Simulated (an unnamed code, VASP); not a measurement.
## TaS2 in two plane-wave programs

Aim: how closely do two programs agree when they are given the same cell, functional and k mesh? Of the first pair: The two relaxations start from unlike cells of this crystal (the structure described is the unnamed code's start), so only their ends are compared.

Program: the unnamed code. Level of theory: plane waves, with VASP 6.6.1 beside it; LDA. Results are calculated unless marked as measured.

**1. The structure**

Symmetry: R3m, No. 160, trigonal system. Conventional cell: a = 3.338 Å, b = 3.338 Å, c = 18.985 Å, α = 90.00°, β = 90.00°, γ = 120.00°. Ta has 6 S at 2.47 Å nearest. S has 3 Ta at 2.47 Å nearest. Nearest to S lie 3 Ta at 2.47 Å. Farther neighbours and most contacts between anions are not listed.

**2. VASP: relaxation of cell and atoms, LDA**

The relaxed volume is the usual yardstick between codes: in a stiff, nearly cubic crystal its relative difference is about their pressure difference at one cell divided by the bulk modulus.

Lines of VASP's logs that name or quote its potential files are left out.

INCAR reads:

```
SYSTEM = TaS2
PREC = Accurate
ENCUT = 500
EDIFF = 1E-07
NELM = 120
ISMEAR = 0
SIGMA = 0.1
LREAL = .FALSE.
ALGO = Normal
GGA = CA
NBANDS = 17
LASPH = .TRUE.
LORBIT = 11
LWAVE = .FALSE.
LCHARG = .FALSE.
ISIF = 3
IBRION = 2
NSW = 80
EDIFFG = -0.005
GGA_COMPAT = .FALSE.
NELMIN = 4
KPAR = 2
```

POSCAR reads:

```
TaS2
1.0
    1.6366297324      0.9449089517      5.9059613167
   -1.6366297324      0.9449089517      5.9059613167
    0.0000000000     -1.8898169881      5.9059613265
Ta S
1 2
Direct
    0.8333637426      0.8333637426      0.8333641750
    0.4121944717      0.4121944717      0.4121946887
    0.5874413324      0.5874413324      0.5874416342
```

KPOINTS reads:

```
Automatic mesh
0
Gamma
9 9 9
0 0 0
```

PAW data sets: Ta_pv and S (LDA family, release 64).

Started as:

```bash
mpirun -np 2 vasp_std
```

Numbers of over 12 decimals in the logs are rounded to 6 here.

The program printed:

```text
[banner, memory and clock lines left out]
running    2 mpi-ranks, on    1 nodes
 distrk:  each k-point on    1 cores,    2 groups
 distr:  one band on    1 cores,    1 groups

 POSCAR found type information on POSCAR TaS
 POSCAR found :  2 types and       3 ions
 LDA part: xc-table for (Slater(with rela. corr.)+CA(PZ))
 , standard interpolation
 POSCAR, INCAR and KPOINTS ok, starting setup
 FFT: planning ... GRIDC
 FFT: planning ... GRID_SOFT
 FFT: planning ... GRID
 WAVECAR not read
 entering main loop
       N       E                     dE             d eps       ncg     rms          rms(c)
DAV:   1     0.145884628139E+03    0.14588E+03   -0.11797E+04  2898   0.121E+03
DAV:   2    -0.208475127743E+02   -0.16673E+03   -0.16411E+03  3757   0.297E+02
DAV:   3    -0.269461577617E+02   -0.60986E+01   -0.60584E+01  3771   0.554E+01
DAV:   4    -0.270115409425E+02   -0.65383E-01   -0.65328E-01  3697   0.619E+00
DAV:   5    -0.270126173049E+02   -0.10764E-02   -0.10763E-02  3715   0.781E-01    0.206E+01
DAV:   6    -0.257333784832E+02    0.12792E+01   -0.56919E+00  3381   0.146E+01    0.105E+01
DAV:   7    -0.256046301525E+02    0.12875E+00   -0.94222E-01  3111   0.531E+00    0.443E+00
DAV:   8    -0.255758961949E+02    0.28734E-01   -0.20191E-01  3675   0.281E+00    0.103E+00
DAV:   9    -0.255725294107E+02    0.33668E-02   -0.86802E-03  3543   0.694E-01    0.388E-01
DAV:  10    -0.255721809769E+02    0.34843E-03   -0.36929E-03  3197   0.381E-01    0.643E-02
DAV:  11    -0.255721859505E+02   -0.49736E-05   -0.32068E-04  3039   0.113E-01    0.366E-02
DAV:  12    -0.255721913902E+02   -0.54397E-05   -0.76125E-05  3393   0.611E-02    0.232E-02
DAV:  13    -0.255721853228E+02    0.60674E-05   -0.26561E-05  3240   0.334E-02    0.166E-03
DAV:  14    -0.255721853704E+02   -0.47650E-07   -0.13667E-06  3525   0.790E-03    0.241E-03
DAV:  15    -0.255721853719E+02   -0.14636E-08   -0.39505E-08  1503   0.145E-03
   1 F= -.25572185E+02 E0= -.25566844E+02  d E =-.255722E+02
 curvature:   0.00 expect dE= 0.000E+00 dE for cont linesearch  0.000E+00
 trial: gam= 0.00000 g(F)=  0.623E-06 g(S)=  0.141E-04 ort = 0.000E+00 (trialstep = 0.100E+01)
 search vector abs. value=  0.148E-04
 bond charge predicted
       N       E                     dE             d eps       ncg     rms          rms(c)
DAV:   1    -0.255722424793E+02   -0.57109E-04   -0.20071E-03  3275   0.430E-01    0.774E-02
DAV:   2    -0.255721935517E+02    0.48928E-04   -0.10269E-04  3140   0.808E-02    0.319E-02
DAV:   3    -0.255721800501E+02    0.13502E-04   -0.38834E-05  3229   0.408E-02    0.878E-03
DAV:   4    -0.255721793240E+02    0.72613E-06   -0.36210E-06  3633   0.134E-02    0.650E-03
DAV:   5    -0.255721793012E+02    0.22771E-07   -0.19540E-07  2339   0.362E-03
   2 F= -.25572179E+02 E0= -.25566847E+02  d E =0.607068E-05
 trial-energy change:    0.000006  1 .order    0.000004   -0.000015    0.000023
 step:   0.3228(harm=  0.3912)  dis= 0.00005  next Energy=   -25.572188 (dE=-0.231E-05)
 bond charge predicted
       N       E                     dE             d eps       ncg     rms          rms(c)
DAV:   1    -0.255722164134E+02   -0.37089E-04   -0.93371E-04  3275   0.293E-01    0.524E-02
DAV:   2    -0.255721943490E+02    0.22064E-04   -0.46788E-05  3128   0.546E-02    0.218E-02
DAV:   3    -0.255721882254E+02    0.61236E-05   -0.17603E-05  3229   0.275E-02    0.576E-03
DAV:   4    -0.255721878982E+02    0.32716E-06   -0.16471E-06  3632   0.900E-03    0.425E-03
DAV:   5    -0.255721878878E+02    0.10468E-07   -0.82334E-08  1625   0.242E-03
   3 F= -.25572188E+02 E0= -.25566849E+02  d E =-.251585E-05
 curvature:  -0.19 expect dE=-0.148E-06 dE for cont linesearch -0.107E-07
 trial: gam= 0.11316 g(F)=  0.603E-06 g(S)=  0.163E-06 ort =-0.903E-06 (trialstep = 0.865E+00)
 search vector abs. value=  0.751E-06
 reached required accuracy - stopping structural energy minimisation
```

From OUTCAR (step 2):

```text
ion  position               nearest neighbor table
   1  0.833  0.833  0.833-   3 2.44   3 2.44   3 2.44   2 2.45   2 2.45   2 2.45
   2  0.412  0.412  0.412-   1 2.45   1 2.45   1 2.45
   3  0.587  0.587  0.587-   1 2.44   1 2.44   1 2.44

  LATTYP: Found a trigonal (rhomboedric) cell.
 ALAT       =     6.2009506434
 COS(alpha) =     0.8606797168

 Subroutine GETGRP returns: Found  6 space group operations
 (whereof  6 operations were pure point group operations)

The static configuration has the point symmetry C_3v.

 Found     85 irreducible k-points:

   k-points           NKPTS =     85   k-points in BZ     NKDIM =     85   number of bands    NBANDS=     17

   dimension x,y,z NGX =    48 NGY =   48 NGZ =   48
   dimension x,y,z NGXF=    96 NGYF=   96 NGZF=   96

   ENCUT  =  500.0 eV  36.75 Ry    6.06 a.u.  11.31 11.31 11.31*2*pi/ulx,y,z

   NELECT =      23.0000    total number of electrons

 k-points in reciprocal lattice and weights: Automatic mesh
   0.00000000  0.00000000  0.00000000       0.001
   0.11111111  0.00000000  0.00000000       0.008
   0.22222222  0.00000000 -0.00000000       0.008
   0.33333333  0.00000000  0.00000000       0.008
   0.44444444  0.00000000 -0.00000000       0.008
   0.11111111  0.11111111  0.00000000       0.008
   0.22222222  0.11111111 -0.00000000       0.016
   0.33333333  0.11111111 -0.00000000       0.016
   0.44444444  0.11111111 -0.00000000       0.016
[...]
0.44444444  0.44444444  0.44444444       0.003
  -0.44444444  0.44444444  0.44444444       0.008

 average (electrostatic) potential at core
       1 -37.8860       2 -86.3922       3 -86.4136

 E-fermi :   5.0840

 k-point     1 :       0.0000    0.0000    0.0000
  band No.  band energies     occupation
    ...
      6      -1.4138      2.00000
      7       2.7037      2.00000
      8       2.7037      2.00000
      9       3.8318      2.00000
     10       3.8318      2.00000
     11       5.1383      0.44226
     12       5.6531      0.00000
     13       8.4098      0.00000
     14       8.4098      0.00000
     15       8.7595      0.00000
    ...

 k-point     2 :       0.1111    0.0000    0.0000
  band No.  band energies     occupation
    ...
      7       2.1832      2.00000
      8       2.8796      2.00000
      9       3.3102      2.00000
     10       3.5338      2.00000
     11       5.0167      1.65841
     12       5.6556      0.00000
     13       8.2508      0.00000
     14       8.5541      0.00000
     15       8.6062      0.00000
     16       8.8326      0.00000
    ...

 k-point     3 :       0.2222    0.0000   -0.0000
  band No.  band energies     occupation
    ...
      7       1.1809      2.00000
      8       2.3145      2.00000
      9       2.9278      2.00000
     10       3.3331      2.00000
     11       4.5743      2.00000
     12       5.2293      0.03987
     13       7.9249      0.00000
     14       8.5085      0.00000
     15       9.0916      0.00000
     16       9.5056      0.00000
    ...

  Total       -0.0006583     -0.0006583      0.0030425      0.0000000      0.0000000      0.0000000
  in kB       -0.0192504     -0.0192504      0.0889758      0.0000000      0.0000000      0.0000000
  external PRESSURE =       0.0168250 kB  Pullay stress =       0.0000000 kB

  energy-cutoff  :      500.00
  volume of cell :       54.79
      direct lattice vectors                 reciprocal lattice vectors
     1.636480160  0.944822596  5.905468267     0.305533799  0.176400016  0.056444851
    -1.636480160  0.944822596  5.905468267    -0.305533799  0.176400016  0.056444851
     0.000000000 -1.889644277  5.905468277     0.000000000 -0.352800031  0.056444879

 POSITION                                       TOTAL-FORCE (eV/Angst)
 -----------------------------------------------------------------------------------
      0.00000     -0.00000     14.76419        -0.000000     -0.000000     -0.000589
      0.00000     -0.00000      7.30265         0.000000     -0.000000     -0.002154
      0.00000     -0.00000     10.40732         0.000000      0.000000      0.002743
 -----------------------------------------------------------------------------------
    total drift:                               -0.000000      0.000727      0.000072

  FREE ENERGIE OF THE ION-ELECTRON SYSTEM (eV)
  ---------------------------------------------------
  free  energy   TOTEN  =       -25.5721878878 eV

  energy  without entropy=      -25.5615104494  energy(sigma->0) =      -25.56684917

 reached required accuracy - stopping structural energy minimisation

 total charge
# of ion       s       p       d       tot
------------------------------------------
    1        0.305   6.227   2.393   8.925
    2        1.352   2.379   0.000   3.730
    3        1.352   2.379   0.000   3.731
--------------------------------------------------
tot          3.008  10.985   2.393  16.386

[... 3 further parts left out ...]
```

**3. The unnamed code: relaxation of cell and atoms, LDA**

The unnamed code runs on its default PAW (the set named soft_2) files.

Its own start cell and the same functional (in two slightly different forms), mesh and smearing now go to the unnamed code.

input.yaml reads:

```yaml
crystal:
  lattice:
    - [1.6688130158, 0.9634896439, 6.328413583]
    - [-1.6688130158, 0.9634896439, 6.328413583]
    - [0.0, -1.9269792878, 6.328413583]
  atoms:
    - { symbol: Ta, position: [0.83325101, 0.83325101, 0.83325101] }
    - { symbol: S, position: [0.41819492, 0.41819492, 0.41819492] }
    - { symbol: S, position: [0.58155407, 0.58155407, 0.58155407] }
kpoints:
  mp_grid: { grid: [9, 9, 9] }
hamiltonian:
  xc: lda
scf:
  occupations: { method: gaussian, width: 0.1 }
output:
  forces: true
  stress: true
  eigenvalues: true
basis:
  ecutwfc: 260.0
relax:
  adjacent_minimum: "off"
  f_tol: 0.005
  max_steps: 80
  cell: { stress_tol: 0.05 }
```

Started as:

```bash
dft run input.yaml --threads 8 --pin off --max-ram 14336MiB --backend cpu --events-out ev --progress --plain --runs-dir out
```

The program printed:

```text
Warning: basis.ecutwfc = 260 eV is below the records' recommended 420 eV, and the density's cutoff is lower with it unless basis.ecutrho_ratio is high enough to keep the records' density cutoff: compare with a run at a higher cutoff
basis.fft_grid_basis auto: the FFT boxes are laid along the combinations [[1, 0, -1], [0, 1, -1], [0, 0, 1]] of the cell's own vectors, 3.338, 3.338 and 6.615 Å long. The dense box has 18×18×36 points. Along the cell's own vectors, as sized, it would have 36×36×36, 4.00 times as many. Of the 6 symmetry operations that the crystal satisfies within crystal.symmetry.tolerance (time reversal apart; of a slab, those that  [...]
Engine: dft, x86_64-unknown-linux-gnu
Pseudopotentials: kind: paw
Pseudopotential: Ta, paw, valence charge 13, recommended cutoff 420 eV (normal), Ta.paw
Pseudopotential: S, paw, valence charge 6, recommended cutoff 420 eV (normal), S.paw
Functional definition: SPW92
  exchange = slater_x
  correlation = pw_c
Crystal: 3 atoms, lattice volume = 61.052 Å³
Basis set: ecut = 260 eV, 599 PW (Γ), FFT grids on a1−a3, a2−a3, a3
Bands: 17, of which v1, the nominal top of the filled ones, is band 13 counted from 1 (12 counted from 0)
Symmetry: 6 space group operations
Space group: R3m (ITA 160), of the structure as read, at distance tolerance 3.9e-5 Å
k-points: 85 of 729 (time reversal used)
Non-local potential: Ta, projectors of the file, l = 0: 3, l = 1: 2, l = 2: 2, l = 3: 1
Non-local potential: S, projectors of the file, l = 0: 2, l = 1: 2, l = 2: 2
PAW form: soft (Blöchl's): semilocal exchange-correlation on the pseudo side does not see the compensation charge
PAW frozen core: Ta, regenerated for the run's functional, and the local potential with it (the file was generated under x = pbe(κ = 0.804, μ = 0.219515), c = pbe(β = 0.066725))
PAW frozen core: S, regenerated for the run's functional, and the local potential with it (the file was generated under x = pbe(κ = 0.804, μ = 0.219515), c = pbe(β = 0.066725))
PAW one-centre angular grid: Ta, 590 points (default); XC on 64 Gauss nodes
PAW one-centre angular grid: S, 110 points (default); XC on 64 Gauss nodes
Initial density: superposition of atomic densities (neutral atoms: chi_scale 0, normalization atom), corrected by the library's trained network
Initial wavefunctions: pseudopotential atomic-orbital guess
Functional: x = slater, c = lda
SCF iter   1: F=—  HF=-11424.774380 eV  |F-HF|=—  |Δ(HF+E_count)|=         —  Δρ=7.84e-3  dr2=5.78e-2  ethr=1.77e-3  ⟨swp⟩=5.1  Hψ=7848  notcnv=0
preconditioner: auto → LDOS  [metal: Δε(μ)=0.029 eV  Ē_g=8.576 eV  σ=0.100 eV  W_gap=0.16  n_scr=16 (ndim 8)  ℏωp=19.6 eV  f_vac=0.029  D(μ)=2.38/eV (n_scr^D=22)  β→1.0]
SCF iter   2: F=—  HF=-11424.765900 eV  |F-HF|=—  |Δ(HF+E_count)|=   8.48e-3  Δρ=2.23e-3  dr2=1.91e-3  ethr=2.31e-4  ⟨swp⟩=1.0  Hψ=2125  notcnv=0
SCF iter   3: F=—  HF=-11424.765642 eV  |F-HF|=—  |Δ(HF+E_count)|=   2.58e-4  Δρ=8.47e-4  dr2=1.23e-3  ethr=7.65e-6  ⟨swp⟩=3.0  Hψ=2471  notcnv=0  defer=1
SCF iter   4: F=—  HF=-11424.765426 eV  |F-HF|=—  |Δ(HF+E_count)|=   2.16e-4  Δρ=2.29e-4  dr2=3.71e-5  ethr=4.91e-6  ⟨swp⟩=2.0  Hψ=1921  notcnv=0
SCF iter   5: F=—  HF=-11424.765418 eV  |F-HF|=—  |Δ(HF+E_count)|=   7.91e-6  Δρ=8.10e-5  dr2=5.27e-6  ethr=1.49e-7  ⟨swp⟩=2.0  Hψ=2150  notcnv=0
SCF iter   6: F=—  HF=-11424.765417 eV  |F-HF|=—  |Δ(HF+E_count)|=   1.08e-6  Δρ=2.25e-5  dr2=3.81e-7  ethr=2.11e-8  ⟨swp⟩=2.0  Hψ=1986  notcnv=0
SCF iter   7: F=-11424.765417 eV  HF=-11424.765417 eV  |F-HF|=1.20e-9  |Δ(HF+E_count)|=   3.42e-8  Δρ=5.62e-6  dr2=1.68e-8  ethr=4.00e-10  ⟨swp⟩=6.1  Hψ=5845  notcnv=0
SCF 1 converged in 7 iterations: F = -11424.765417 eV  dr2 = 1.68e-8
  greatest PAW one-centre occupation: 0.999 electrons in one spin orbital (limit 2), on the Ta atom at site 0 (counted from 0), in its partial waves of l = 0
relax step   1: F+E_penalty+E_count = -11424.76541655 eV  Δ(F+E_penalty+E_count) = +0.000e0 eV  max|allowed force component| = 2.642e-1 eV/Å  Δτ_max = 0.0000 Å  P = -5.142 GPa  Ω = 61.052 Å³  (7 SCF iters, dr2 threshold 1.00e-7 eV, accepted)
[...]
relax step  17: F+E_penalty+E_count = -11424.84062898 eV  Δ(F+E_penalty+E_count) = -2.347e-3 eV  max|allowed force component| = 3.856e-3 eV/Å  Δτ_max = 0.0028 Å  P = -0.028 GPa  Ω = 54.851 Å³  energy of the carried Pulay correction = +2.295e-3 eV  (5 SCF iters, dr2 threshold 4.80e-8 eV, accepted)
[...]
relax step  18: F+E_penalty+E_count = -11424.83882793 eV  Δ(F+E_penalty+E_count) = +1.801e-3 eV  max|allowed force component| = 3.884e-3 eV/Å  Δτ_max = 0.0000 Å  P = -0.031 GPa  Ω = 54.851 Å³  stress off target by 9.50e-2 GPa  SCF on the basis re-selected at this cell (its energy is not comparable with the rows above)  (5 SCF iters)
[...]
relax step  19: F+E_penalty+E_count = -11424.84001640 eV  Δ(F+E_penalty+E_count) = -1.188e-3 eV  max|allowed force component| = 3.505e-4 eV/Å  Δτ_max = 0.0011 Å  P = +0.000 GPa  Ω = 54.808 Å³  energy of the carried Pulay correction = +1.178e-3 eV  (5 SCF iters, dr2 threshold 2.26e-8 eV, accepted)
[...]
relax step  20: F+E_penalty+E_count = -11424.83832403 eV  Δ(F+E_penalty+E_count) = +1.692e-3 eV  max|allowed force component| = 4.241e-4 eV/Å  Δτ_max = 0.0000 Å  P = -0.001 GPa  Ω = 54.808 Å³  stress off target by 2.28e-2 GPa  SCF on the basis re-selected at this cell (its energy is not comparable with the rows above)  (5 SCF iters)
basis re-selected at this cell: Δ(F+E_penalty+E_count) = +1.692e-3 eV, ΔP = -0.001 GPa vs the last step (what re-selecting the basis moved, of the pressure what is left beyond the Pulay correction that the steps carried, after the strain that the cell walked since its last selection, with what the two solves' SCF thresholds leave and, on support functions, any second-order correction that the steps lacked; it is no m [...]
SCF converged after 5 iterations
Free energy (F): -11424.838324 eV
Harris-Foulkes:  -11424.838324 eV  (|F-HF|=1.82e-12)
Internal energy: -11424.827580 eV  (E = F + TS)
E sigma→0 (E₀):  -11424.832952 eV
Entropy (-TS):   -0.010744 eV (-3.581 meV/atom)
Fermi energy:    10.169476 eV
--- Per-component energies (eV) ---
  E_band       = -175.173382
  E_kinetic    = 583.151203
  E_local      = -1350.662589  (includes V_loc(G=0)·N_el)
  E_nonlocal   = 79.570357
  E_hartree    = 511.956376
  E_xc         = -410.822157
  E_vxc        = -381.479857  (∫ρ·V_xc dr)
  E_paw        = -9286.854244  (= ΣΔE_a)
  E_vpaw       = -129.666527  (= ΣTr[D̂ρ^β])
  E_aug_tail   = 0.001251  (compensation charges beyond the density's cutoff)
  E_ewald      = -1551.733074
  E_core_change = 0.565298  (= ΣΔE_core)
  E_smearing   = -0.010744  (= −TS)
  E_closure    = 0.000000  (closes the sum)
  Σ components = -11424.838324   (vs F -11424.838324, Δ=0.00e0)
--- Forces (eV/Å), atoms counted from 1 ---
  atom   1  Ta     0.00000000    -0.00000000     0.00014880
  atom   2  S      0.00000000    -0.00000000    -0.00042680
  atom   3  S     -0.00000000     0.00000000     0.00026992
  max |Σ_I F_I| component: 8.07e-6 eV/Å
--- Stress (GPa, compression-positive) ---
        0.010012       0.000000       0.000000
        0.000000       0.010012      -0.000000
        0.000000      -0.000000      -0.022793
  P = ⅓ Tr σ = -0.0009 GPa (-0.009 kbar)
--- Band table (eV; the first three rows and the last of 85) ---
  k-point 0: bands = [... 9 lower, 8.9166, 8.9166, 10.2176, 10.7393, 13.5046, 13.5046, 13.8426, 13.8426]
  k-point 1: bands = [... 9 lower, 8.3927, 8.6182, 10.1026, 10.7424, 13.3346, 13.6394, 13.6906, 13.9258]
  k-point 2: bands = [... 9 lower, 8.0124, 8.4136, 9.6645, 10.3172, 13.0123, 13.5961, 14.1693, 14.6032]
  k-point 84: bands = [... 9 lower, 7.9060, 8.7090, 8.9662, 11.3601, 13.4548, 13.5645, 13.8027, 14.0781]
--- Relaxed structure (14 steps of the walk, 13 accepted, 6 SCFs on fresh bases) ---
  F+E_penalty+E_count = -11424.83832403 eV   max|allowed force component| = 4.241e-4 eV/Å   (the final SCF, on the basis selected at the relaxed cell)
  cell:  # Å, volume = 54.8077 Å³
    - [1.636204, 0.944663, 5.909841]
    - [-1.636204, 0.944663, 5.909841]
    - [0, -1.889326, 5.909841]
  atoms:
    - { symbol: Ta, position: [0.833363, 0.833363, 0.833363] }
    - { symbol: S, position: [0.412251, 0.412251, 0.412251] }
    - { symbol: S, position: [0.587386, 0.587386, 0.587386] }
```

It took 17 s on 8 threads of AMD EPYC 7R43 (Zen 3), shared host; peak memory 0.47 GiB.

**4. Side by side**

Known differences besides the potentials themselves: the two LDA forms differ slightly; the data sets hold 25 valence electrons in the unnamed code (on its default PAW (the set named soft_2) files) and 23 in VASP; the cutoff is 260 eV in the unnamed code and 500 eV in VASP; VASP's log shows a relativistic correction to its local exchange, the unnamed code's none; the unnamed code adds a Pulay correction to the stress that steers its cell, VASP none; the unnamed code's log warns that its cutoff lies below the recommended one. Total energies have different zeros and are not compared.

The two programs side by side:

```
                                         quantity  unnamed  VASP  difference
                                      volume (Å³)   54.81  54.79     +0.04 %
edge a after relaxation, in the typed setting (Å)   6.205  6.200     +0.07 %
```

(Part 1 of 2 ends here.)

[Lines on the potential files, build, host, timing and source positions are cut from VASP's logs without a mark.]

[Logs are printed without paths, hosts, clocks, repeated set-up lines and the standing remarks that a program may print on its own settings, such as how far it seeks lower states.]

[Hosts, paths, dates, database ids (printed as entryN), source tags and the programs' standing remarks are cut or masked in the printed files.]

[VASP runs that did not converge can be left out without a line of their own.]
